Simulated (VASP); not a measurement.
# SrCuSi (P-6m2) in VASP: notebook, part 2 of 2

VASP 6.6.1. Earlier steps stand in the parts before.

### 4 Relaxation of cell and atoms, PBEsol, target pressure -1 GPa, at which the enthalpy is minimised

This run uses another cell than the first one, of 22.12 Å³/atom.

INCAR

```
  ALGO = Fast
  EDIFF = 1E-7
  EDIFFG = -0.008
  ENCUT = 600
  GGA = PS
  IBRION = 2
  ISIF = 3
  ISMEAR = 0
  LASPH = True
  LCHARG = False
  LREAL = False
  LWAVE = False
  NELM = 80
  NSW = 70
  PREC = Accurate
  PSTRESS = -10.0
  SIGMA = 0.1
```

KPOINTS

```
k-points
0
Gamma
  12 12 10
```

POSCAR

```
SrCuSi
1.0
    4.0668030480      0.0000000000      0.0000000000
   -2.0334015240      3.5219547518      0.0000000000
    0.0000000000      0.0000000000      4.6338971179
Sr Si Cu
1 1 1
Direct
    0.0000000000      0.0000000000      0.0000000000
    0.6666666667      0.3333333333      0.5000000000
    0.3333333333      0.6666666667      0.5000000000
```

Potentials or basis: VASP PAW PBE potentials, release 64 (Sr_sv, Si, Cu).

Launch:

```sh
cat potpaw_PBE.64/Sr_sv/POTCAR potpaw_PBE.64/Si/POTCAR potpaw_PBE.64/Cu/POTCAR > POTCAR
mpirun -np 1 vasp_std > vasp.out
```

OUTCAR:

```text
EDIFF = 1E-7
   EDIFFG = -0.008
   ENCUT = 600
   GGA = PS
   IBRION = 2
   ISIF = 3
   ISMEAR = 0
   LASPH = True
   LREAL = False
   NELM = 80
   NSW = 70
   PREC = Accurate
   PSTRESS = -10.0

 ion  position               nearest neighbor table
   1  0.000  0.000  0.000-   2 3.30   3 3.30   2 3.30   3 3.30   2 3.30   2 3.30   3 3.30   3 3.30
                             2 3.30   2 3.30   3 3.30   3 3.30
   2  0.667  0.333  0.500-   3 2.35   3 2.35   3 2.35   1 3.30   1 3.30   1 3.30   1 3.30   1 3.30
                             1 3.30
   3  0.333  0.667  0.500-   2 2.35   2 2.35   2 2.35   1 3.30   1 3.30   1 3.30   1 3.30   1 3.30
                             1 3.30

  LATTYP: Found a hexagonal cell.
 ALAT       =     4.0668030480
 C/A-ratio  =     1.1394446850

  Lattice vectors:

 A1 = (   4.0668030480,   0.0000000000,   0.0000000000)
 A2 = (  -2.0334015240,   3.5219547518,   0.0000000000)
 A3 = (   0.0000000000,   0.0000000000,   4.6338971179)

Analysis of symmetry for initial positions (statically):
=====================================================================
 Subroutine PRICEL returns:
 Original cell was already a primitive cell.
[... 175 lines left out ...]

------------------------ aborting loop because EDIFF is reached ----------------------------------------

  FORCE on cell =-STRESS in cart. coord.  units (eV):
  Direction    XX          YY          ZZ          XY          YZ          ZX
  --------------------------------------------------------------------------------------
  -------------------------------------------------------------------------------------
  Total       -0.1450303     -0.1450303     -0.1227227      0.0000000      0.0000000      0.0000000
  in kB       -3.5009513     -3.5009513     -2.9624572      0.0000000      0.0000000      0.0000000
  external PRESSURE =       6.6785467 kB  Pullay stress =     -10.0000000 kB
[... 221 lines left out ...]
--------------------------------------- Ionic step        7  -------------------------------------------

 number of electron      25.0000001 magnetization

 Free energy of the ion-electron system (eV)
  ---------------------------------------------------
  ext. energy  EPLUGINS =         0.00000000
  ---------------------------------------------------
  free energy    TOTEN  =       -12.92844757 eV

  energy without entropy =      -12.91847984  energy(sigma->0) =      -12.92346371

 E-fermi :   4.0861     XC(G=0):  -9.8704

 val. band max:        4.0700352797   @ k =   0.3333   0.2500   0.2000
 cond. band min:       4.0877572026   @ k =   0.3333   0.1667   0.0000
 fundamental gap:      0.0177219229
 Fermi energy:         4.0861195702

 k-point     1 :       0.0000    0.0000    0.0000
  band No.  band energies     occupation
      1     -30.6625      2.00000
      2     -12.6923      2.00000
      3     -12.6518      2.00000
      4     -12.6518      2.00000
      5      -4.6038      2.00000
      6       0.4339      2.00000
[... 433 lines left out ...]
      3     -12.7007      2.00000
      4     -12.6616      2.00000
      5      -3.4599      2.00000
      6       0.0472      2.00000
[... 8 lines left out ...]
     15       7.7644      0.00000
     16       7.8525      0.00000

 [... further k-points ...]
[... 5 lines left out ...]
  --------------------------------------------------------------------------------------
  -------------------------------------------------------------------------------------
  Total       -0.4139189     -0.4139189     -0.4137393      0.0000000     -0.0000000      0.0000000
  in kB       -9.8821686     -9.8821686     -9.8778793      0.0000000     -0.0000000      0.0000000
  external PRESSURE =       0.1192612 kB  Pullay stress =     -10.0000000 kB
[... 22 lines left out ...]
  energy  without entropy=      -12.9184798407  energy(sigma->0) =      -12.92346371

  enthalpy is  TOTEN    =       -13.3473019294 eV   P V=       -0.4188543561

 reached required accuracy - stopping structural energy minimisation
```

CONTCAR:

```text
SrCuSi
   1.00000000000000
     4.0773350587056179   -0.0000000000000000   -0.0000000000000000
    -2.0386675293528089    3.5310757406225397   -0.0000000000000000
    -0.0000000000000000   -0.0000000000000000    4.6611189297923561
  Sr              Si              Cu
     1     1     1
Direct
     0.0000000000000000    1.0000000000000000    0.0000000000000000
     0.6666666667000030    0.3333333332999970    0.5000000000000000
     0.3333333332999970    0.6666666667000030    0.5000000000000000

  0.00000000E+00  0.00000000E+00  0.00000000E+00
  0.00000000E+00  0.00000000E+00  0.00000000E+00
  0.00000000E+00  0.00000000E+00  0.00000000E+00
```

Run time: 5.9 min. Hardware: 1 thread of Intel Xeon 6975P-C (Granite Rapids), shared host; peak memory 0.35 GiB.

Results:

```
Free energy                                                : -12.9284 eV
Relaxed volume                                             : 22.37 Å³/atom
Relaxed cell                                               : a = 4.077 Å, b = 4.077 Å, c = 4.661 Å, α = 90.00°, β = 90.00°, γ = 120.00°
Space group after relaxing (to 0.1 Å)                      : P-6m2 (No. 187)
Energy change on relaxing (the run minimises the enthalpy) : +1.0 meV/atom
Ionic steps                                                : 7
Pressure after relaxing                                    : -1.0 GPa
Band gap on the k mesh                                     : zero (an odd number of electrons rules out a gap without spin polarisation)
```

Step by step:
```csv
step,energy change (eV),largest force (eV/Å),pressure (GPa),volume (Å³)
1,0.0000,0.0000,-0.33,66.37
2,0.0041,0.0000,-1.13,67.26
3,0.0031,0.0000,-1.04,67.11
4,0.0029,0.0000,-1.01,67.07
5,0.0028,0.0000,-0.93,67.06
6,0.0028,0.0000,-0.96,67.08
7,0.0030,0.0000,-0.99,67.11
```

Final structure:
```
Sr Si Cu
1.0
     4.07734    0.00000    0.00000
    -2.03867    3.53108    0.00000
     0.00000    0.00000    4.66112
Sr Si Cu
1 1 1
Direct
  0.00000 0.00000 0.00000
  0.66667 0.33333 0.50000
  0.33333 0.66667 0.50000
```

Caveat: the cell is relaxed towards a set pressure, so the run minimises the enthalpy, not the energy; the PAW data sets were made with another functional, which shifts forces and pressure a little.

### 5 Summary

```csv
cell,gap on the mesh (eV),pressure (GPa)
"relaxed to 12 GPa from a = 3.891, b = 3.891, c = 4.370 Å, angles 90.0, 90.0, 120.0°, 3 atoms",none,11.9
"relaxed to 1 GPa from a = 4.040, b = 4.040, c = 4.604 Å, angles 90.0, 90.0, 120.0°, 3 atoms",none,1.0
"relaxed to -1 GPa from a = 4.067, b = 4.067, c = 4.634 Å, angles 90.0, 90.0, 120.0°, 3 atoms",none,-1.0
```

Alike in all rows: task relaxation of cell and atoms; level PBEsol; potentials or basis VASP PAW PBE potentials, release 64 (Sr_sv, Si, Cu); no spin polarisation; k mesh 12 × 12 × 10; cutoff (eV) 600; smearing gaussian 0.1 eV.

Caveats: the cell is relaxed towards a set pressure, so the run minimises the enthalpy, not the energy; the PAW data sets were made with another functional, which shifts forces and pressure a little.

Total energies depend on the potentials used, so only differences within one code and one set of settings carry meaning.

The gap in the log of VASP goes by the Fermi energy; the results here count the filled bands.